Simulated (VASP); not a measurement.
# CdAg (Pm-3m) in VASP: a series of runs

Runs on CdAg. Level: r2SCAN. Tasks: single point.

Program: VASP 6.6.1. These are calculated values, not measurements. Logs are shortened: lines on timing, memory, paths and dates and some standing lists are left out, and cuts for length are marked.

**1. The cell of the first run**

The structure is cubic, space group Pm-3m (No. 221). The conventional cell has a = 3.346 Å, b = 3.346 Å, c = 3.346 Å, α = 90.00°, β = 90.00°, γ = 90.00°. Cd (site symmetry m-3m) has 8 Ag at 2.90 Å and 6 Cd at 3.35 Å within 3.8 Å. Within 3.8 Å of Ag (site symmetry m-3m) lie 8 Cd at 2.90 Å and 6 Ag at 3.35 Å.

**2. Single point, r2SCAN**

POSCAR reads:

```
CdAg
1.0
    3.3456488800      0.0000000000      0.0000000000
    0.0000000000      3.3456488800      0.0000000000
    0.0000000000      0.0000000000      3.3456488800
Cd Ag
1 1
Direct
    0.5000000000      0.5000000000      0.5000000000
    0.0000000000      0.0000000000      0.0000000000
```

INCAR.step1 reads:

```
ALGO = Normal ; EDIFF = 1E-4
ENCUT = 520 ; GGA = PE
ISMEAR = -1 ; LASPH = T
LCHARG = F ; LREAL = F
LWAVE = T ; NBANDS = 18
NELM = 100 ; PREC = Accurate
SIGMA = 0.1
```

INCAR.step2 reads:

```
ALGO = Normal ; EDIFF = 1E-6
ENCUT = 520 ; ISIF = 2
ISMEAR = -1 ; ISTART = 1
LASPH = T ; LCHARG = F
LMIXTAU = T ; LREAL = F
LWAVE = F ; METAGGA = R2SCAN
NBANDS = 18 ; NELM = 100
PREC = Accurate ; SIGMA = 0.1
```

KPOINTS reads:

```
k-points
0
Gamma
  10 10 10
```

Potentials or basis: VASP PAW PBE potentials, release 64 (Cd, Ag).

Launch:

```console
> cat potpaw_PBE.64/Cd/POTCAR potpaw_PBE.64/Ag/POTCAR > POTCAR
> cp INCAR.step1 INCAR
> mpirun -np 1 vasp_std > vasp.out
> cp INCAR.step2 INCAR
> mpirun -np 1 vasp_std > vasp.out
```

OUTCAR:

```text
EDIFF = 1E-6
   ENCUT = 520
   ISIF = 2
   ISMEAR = -1
   ISTART = 1
   LASPH = T
   LREAL = F
   METAGGA = R2SCAN
   NELM = 100
   PREC = Accurate

 ion  position               nearest neighbor table
   1  0.500  0.500  0.500-   2 2.90   2 2.90   2 2.90   2 2.90   2 2.90   2 2.90   2 2.90   2 2.90

   2  0.000  0.000  0.000-   1 2.90   1 2.90   1 2.90   1 2.90   1 2.90   1 2.90   1 2.90   1 2.90

  LATTYP: Found a simple cubic cell.
 ALAT       =     3.3456488800

  Lattice vectors:

 A1 = (   3.3456488800,   0.0000000000,   0.0000000000)
 A2 = (   0.0000000000,   3.3456488800,   0.0000000000)
 A3 = (   0.0000000000,   0.0000000000,   3.3456488800)

Analysis of symmetry for initial positions (statically):
=====================================================================
 Subroutine PRICEL returns:
 Original cell was already a primitive cell.

 Routine SETGRP: Setting up the symmetry group for a
 simple cubic supercell.

 Subroutine GETGRP returns: Found 48 space group operations
 (whereof 48 operations were pure point group operations)
 out of a pool of 48 trial point group operations.

The static configuration has the point symmetry O_h .

Analysis of symmetry for dynamics (positions and initial velocities):
=====================================================================
 Subroutine PRICEL returns:
 Original cell was already a primitive cell.

 Routine SETGRP: Setting up the symmetry group for a
 simple cubic supercell.

 Subroutine GETGRP returns: Found 48 space group operations
 (whereof 48 operations were pure point group operations)
 out of a pool of 48 trial point group operations.

The dynamic configuration has the point symmetry O_h .

 Subroutine INISYM returns: Found 48 space group operations
 (whereof 48 operations are pure point group operations),
 and found     1 'primitive' translations

----------------------------------------------------------------------------------------

                                     Primitive cell

  volume of cell :      37.4491

  direct lattice vectors                    reciprocal lattice vectors
     3.345648880  0.000000000  0.000000000     0.298895681  0.000000000  0.000000000
     0.000000000  3.345648880  0.000000000     0.000000000  0.298895681  0.000000000
     0.000000000  0.000000000  3.345648880     0.000000000  0.000000000  0.298895681

  length of vectors
     3.345648880  3.345648880  3.345648880     0.298895681  0.298895681  0.298895681

  position of ions in fractional coordinates (direct lattice)
     0.500000000  0.500000000  0.500000000
     0.000000000  0.000000000  0.000000000

  ion indices of the primitive-cell ions
   primitive index   ion index
                 1           1
                 2           2

----------------------------------------------------------------------------------------

 KPOINTS: k-points

Automatic generation of k-mesh.
 Grid dimensions read from file:
 generate k-points for:   10   10   10

 Generating k-lattice:

  Cartesian coordinates                     Fractional coordinates (reciprocal lattice)
     0.029889568  0.000000000  0.000000000     0.100000000  0.000000000  0.000000000
     0.000000000  0.029889568  0.000000000     0.000000000  0.100000000  0.000000000
     0.000000000  0.000000000  0.029889568     0.000000000  0.000000000  0.100000000

  Length of vectors
     0.029889568  0.029889568  0.029889568

  Shift w.r.t. Gamma in fractional coordinates (k-lattice)
     0.000000000  0.000000000  0.000000000

 Subroutine IBZKPT returns following result:
 ===========================================

 Found     56 irreducible k-points:

 Following reciprocal coordinates:
            Coordinates               Weight
  0.000000  0.000000  0.000000      1.000000
  0.100000  0.000000  0.000000      6.000000
  0.200000  0.000000  0.000000      6.000000
  0.300000  0.000000  0.000000      6.000000
  0.400000  0.000000  0.000000      6.000000
  0.500000  0.000000  0.000000      3.000000
[... 16 lines left out ...]
  0.200000  0.100000  0.100000     24.000000
  0.300000  0.100000  0.100000     24.000000
 [... further k-points ...]
   k-points           NKPTS =     56   k-points in BZ     NKDIM =     56   number of bands    NBANDS=     18
   number of dos      NEDOS =    301   number of ions     NIONS =      2
   total plane-waves  NPLWV =  21952
   dimension x,y,z NGX =    28 NGY =   28 NGZ =   28
   dimension x,y,z NGXF=    56 NGYF=   56 NGZF=   56
   ions per type =               1   1
   NGX,Y,Z   is equivalent  to a cutoff of  13.91, 13.91, 13.91 a.u.
   NGXF,Y,Z  is equivalent  to a cutoff of  27.83, 27.83, 27.83 a.u.
 SYSTEM =  unknown system
   PREC   = accura    normal or accurate (medium, high low for compatibility)
   ISTART =      1    job   : 0-new  1-cont  2-samecut
   ICHARG =      0    charge: 1-file 2-atom 10-const
   ISPIN  =      1    spin polarized calculation?
   LNONCOLLINEAR =      F non collinear calculations
   LSORBIT =      F    spin-orbit coupling
   LASPH  =      T    aspherical Exc in radial PAW
   ENCUT  =  520.0 eV  38.22 Ry    6.18 a.u.   6.22  6.22  6.22*2*pi/ulx,y,z
   NELM   =    100;   NELMIN=  2; NELMDL=  0     # of ELM steps
   EDIFF  = 0.1E-05   stopping-criterion for ELM
   LREAL  =      F    real-space projection
   EDIFFG = 0.1E-04   stopping-criterion for IOM
   NSW    =      0    number of steps for IOM
   IBRION =     -1    ionic relax: 0-MD 1-quasi-New 2-CG
   NFREE  =      0    steps in history (QN), initial steepest desc. (CG)
   ISIF   =      2    stress and relaxation
   ISYM   =      2    0-nonsym 1-usesym 2-fastsym
   POTIM  = 0.5000    time-step for ionic-motion
   TEBEG  =    0.0;   TEEND  =   0.0 temperature during run
   PSTRESS=    0.0 pullay stress
   NELECT =      23.0000    total number of electrons
   NUPDOWN=      -1.0000    fix difference up-down
   EMIN   =  10.00;   EMAX   =-10.00  energy-range for DOS
   EFERMI =   0.00;   METHOD = LEGACY
   ISMEAR =    -1;   SIGMA  =   0.10  broadening in eV -4-tet -1-fermi 0-gaus
   EFERMI_NEDOS =   21; number of points for ismear=-14 and -15
   IALGO  =     38    algorithm
   IMIX   =      4    mixing-type and parameters
     AMIX     =   0.40;   BMIX     =  1.00
     AMIX_MAG =   1.60;   BMIX_MAG =  1.00
  volume/ion in A,a.u.               =      18.72       126.36
  Fermi-wavevector in a.u.,A,eV,Ry     =   1.391566  2.629678 26.347075  1.936455
  Thomas-Fermi vector in A             =   2.515393
   LORBIT       =      0    0 simple, 1 ext, 2 COOP (PROOUT), +10 PAW based schemes
   METAGGA = R2SCAN    functional components
   LHFCALC =     F    Hartree Fock is set to
   AEXX    =    0.0000 exact exchange contribution
   IVDW    =     0    specifies the selected vdW correction
   LEPSILON=     F    determine dielectric tensor
   LRPA    =     F    only Hartree local field effects (RPA)
 non-spin polarized calculation
  energy-cutoff  :      520.00
  volume of cell :       37.45
 maximum number of plane-waves:      1024
 NGX is ok and might be reduce to    28
   NGX = 13   NGY = 13   NGZ = 13

 number of electron      22.9999992 magnetization

 Free energy of the ion-electron system (eV)
  ---------------------------------------------------
  ext. energy  EPLUGINS =         0.00000000
  ---------------------------------------------------
  free energy    TOTEN  =       -41.57948012 eV

  energy without entropy =      -41.56007693  energy(sigma->0) =      -41.56977852

 E-fermi :   5.7507     XC(G=0): -12.5846

 val. band max:        5.7214097646   @ k =   0.4000   0.4000   0.4000
 cond. band min:       5.8294092679   @ k =   0.3000   0.1000   0.1000
 fundamental gap:      0.1079995033
 Fermi energy:         5.7506882919

 k-point     1 :       0.0000    0.0000    0.0000
  band No.  band energies     occupation
      1      -4.2042      2.00000
      2      -4.2042      2.00000
      3      -3.5001      2.00000
      4      -3.5001      2.00000
      5      -3.5001      2.00000
      6      -3.3166      2.00000
[... 10 lines left out ...]
     17      16.6292      0.00000
     18      23.2811      0.00000

 k-point     2 :       0.1000    0.0000    0.0000
  band No.  band energies     occupation
      1      -4.1842      2.00000
      2      -4.1527      2.00000
      3      -3.5128      2.00000
      4      -3.5128      2.00000
      5      -3.4892      2.00000
      6      -3.1569      2.00000
[... 10 lines left out ...]
     17      17.7759      0.00000
     18      22.6026      0.00000

 k-point     3 :       0.2000    0.0000    0.0000
  band No.  band energies     occupation
      1      -4.1310      2.00000
      2      -4.0233      2.00000
      3      -3.5458      2.00000
      4      -3.5458      2.00000
      5      -3.4602      2.00000
      6      -2.6787      2.00000
[... 10 lines left out ...]
     17      20.5532      0.00000
     18      21.3624      0.00000

 k-point     4 :       0.3000    0.0000    0.0000
  band No.  band energies     occupation
      1      -4.0629      2.00000
      2      -3.8695      2.00000
      3      -3.5863      2.00000
      4      -3.5863      2.00000
      5      -3.4237      2.00000
      6      -1.9144      2.00000
[... 10 lines left out ...]
     17      20.2179      0.00000
     18      20.5432      0.00000

 k-point     5 :       0.4000    0.0000    0.0000
  band No.  band energies     occupation
      1      -4.0059      2.00000
      2      -3.7474      2.00000
      3      -3.6187      2.00000
      4      -3.6187      2.00000
      5      -3.3936      2.00000
      6      -1.0164      2.00000
[... 10 lines left out ...]
     17      18.5307      0.00000
     18      18.5307      0.00000

 k-point     6 :       0.5000    0.0000    0.0000
  band No.  band energies     occupation
      1      -3.9836      2.00000
      2      -3.7010      2.00000
      3      -3.6310      2.00000
      4      -3.6310      2.00000
      5      -3.3819      2.00000
      6      -0.5332      2.00000
[... 307 lines left out ...]
 k-point    21 :       0.5000    0.5000    0.0000
  band No.  band energies     occupation
      1      -4.2436      2.00000
      2      -3.9543      2.00000
      3      -3.8032      2.00000
      4      -3.8032      2.00000
      5      -3.1259      2.00000
      6      -0.5500      2.00000
[... 10 lines left out ...]
     17      18.0277      0.00000
     18      19.2042      0.00000

 k-point    22 :       0.1000    0.1000    0.1000
  band No.  band energies     occupation
      1      -4.0976      2.00000
      2      -4.0976      2.00000
      3      -3.5421      2.00000
      4      -3.5421      2.00000
      5      -3.5122      2.00000
      6      -2.8138      2.00000
[... 10 lines left out ...]
     17      17.9168      0.00000
     18      21.5883      0.00000

 k-point    23 :       0.2000    0.1000    0.1000
  band No.  band energies     occupation
      1      -4.0525      2.00000
      2      -3.9631      2.00000
      3      -3.6094      2.00000
      4      -3.5790      2.00000
      5      -3.5000      2.00000
      6      -2.3362      2.00000
[... 10 lines left out ...]
     17      19.8868      0.00000
     18      20.1927      0.00000

 k-point    24 :       0.3000    0.1000    0.1000
  band No.  band energies     occupation
      1      -3.9948      2.00000
      2      -3.8058      2.00000
      3      -3.6816      2.00000
      4      -3.6247      2.00000
      5      -3.4819      2.00000
      6      -1.6001      2.00000
[... 10 lines left out ...]
     17      18.4447      0.00000
     18      18.8016      0.00000

 [... further k-points ...]
[... 5 lines left out ...]
  --------------------------------------------------------------------------------------
  -------------------------------------------------------------------------------------
  Total        0.0898644      0.0898644      0.0898644     -0.0000000      0.0000000     -0.0000000
  in kB        3.8446522      3.8446522      3.8446522     -0.0000000      0.0000000     -0.0000000
  external PRESSURE =       3.8446522 kB  Pullay stress =       0.0000000 kB

 VOLUME and BASIS-vectors are now :
 -----------------------------------------------------------------------------
  energy-cutoff  :      520.00
  volume of cell :       37.45
      direct lattice vectors                 reciprocal lattice vectors
     3.345648880  0.000000000  0.000000000     0.298895681  0.000000000  0.000000000
     0.000000000  3.345648880  0.000000000     0.000000000  0.298895681  0.000000000
     0.000000000  0.000000000  3.345648880     0.000000000  0.000000000  0.298895681

 POSITION                                       TOTAL-FORCE (eV/Angst)
 -----------------------------------------------------------------------------------
      1.67282      1.67282      1.67282         0.000000      0.000000      0.000000
      0.00000      0.00000      0.00000         0.000000      0.000000      0.000000
 -----------------------------------------------------------------------------------
    total drift:                                0.000000      0.000000      0.000000

  FREE ENERGIE OF THE ION-ELECTRON SYSTEM (eV)
  ---------------------------------------------------
  free  energy   TOTEN  =       -41.5794801188 eV

  energy  without entropy=      -41.5600769280  energy(sigma->0) =      -41.56977852
```

It took 3.2 min on 1 thread of AMD EPYC 7R13, shared host; peak memory 0.16 GiB.

What came out:

```
Free energy : -41.5795 eV
Pressure    : 0.4 GPa
```

Caveat: the PAW data sets were made with another functional, which shifts forces and pressure a little.

**3. Single point, r2SCAN**

This run uses another cell than the first one, of 19.10 Å³/atom, 1.020 times its volume.

POSCAR reads:

```
CdAg
1.0
    3.3678061400      0.0000000000      0.0000000000
    0.0000000000      3.3678061400      0.0000000000
    0.0000000000      0.0000000000      3.3678061400
Cd Ag
1 1
Direct
    0.5000000000      0.5000000000      0.5000000000
    0.0000000000      0.0000000000      0.0000000000
```

INCAR.step1 reads:

```
SYSTEM = CdAg
  PREC = Accurate
  ENCUT = 520
  ISMEAR = -1
  SIGMA = 0.1
  LREAL = .False.
  LASPH = .True.
  NELM = 60
  NBANDS = 18
  GGA = PE
  ALGO = Normal
  EDIFF = 1E-4
  LWAVE = .True.
  LCHARG = .False.
```

INCAR.step2 reads:

```
SYSTEM = CdAg
  PREC = Accurate
  ENCUT = 520
  EDIFF = 1E-7
  ISMEAR = -1
  SIGMA = 0.1
  LREAL = .False.
  LASPH = .True.
  NELM = 60
  ALGO = Normal
  ISIF = 2
  LWAVE = .False.
  LCHARG = .False.
  METAGGA = R2SCAN
  LMIXTAU = .True.
  NBANDS = 18
  ISTART = 1
```

KPOINTS reads:

```
regular mesh
0
Gamma
  10 10 10
  0 0 0
```

Potentials or basis: VASP PAW PBE potentials, release 64 (Cd, Ag).

Launch:

```console
> cat potpaw_PBE.64/Cd/POTCAR potpaw_PBE.64/Ag/POTCAR > POTCAR
> cp INCAR.step1 INCAR
> mpirun -np 1 vasp_std > vasp.out
> cp INCAR.step2 INCAR
> mpirun -np 1 vasp_std > vasp.out
```

It took 3.2 min on 1 thread of AMD EPYC 7R13, shared host; peak memory 0.16 GiB.

It converged, with:

| Property | Result |
| --- | --- |
| Free energy | -41.5774 eV |
| Pressure | -1.3 GPa |

Levels at points of the mesh, in eV from the Fermi level:
| k point | band 10 | band 11 | band 12 | band 13 | band 14 | band 15 |
| --- | --- | --- | --- | --- | --- | --- |
| (0.00, 0.00, 0.00) | -4.63 | -4.63 | 5.21 | 5.21 | 5.21 | 9.67 |
| (0.50, 0.00, 0.00) | -4.81 | -4.77 | -3.06 | 10.48 | 10.48 | 10.87 |
| (0.50, 0.50, 0.00) | -4.38 | -1.44 | -1.44 | 1.27 | 1.78 | 11.59 |
| (0.50, 0.50, 0.50) | -4.36 | 2.48 | 4.16 | 4.16 | 4.16 | 4.25 |

Caveat: the PAW data sets were made with another functional, which shifts forces and pressure a little.
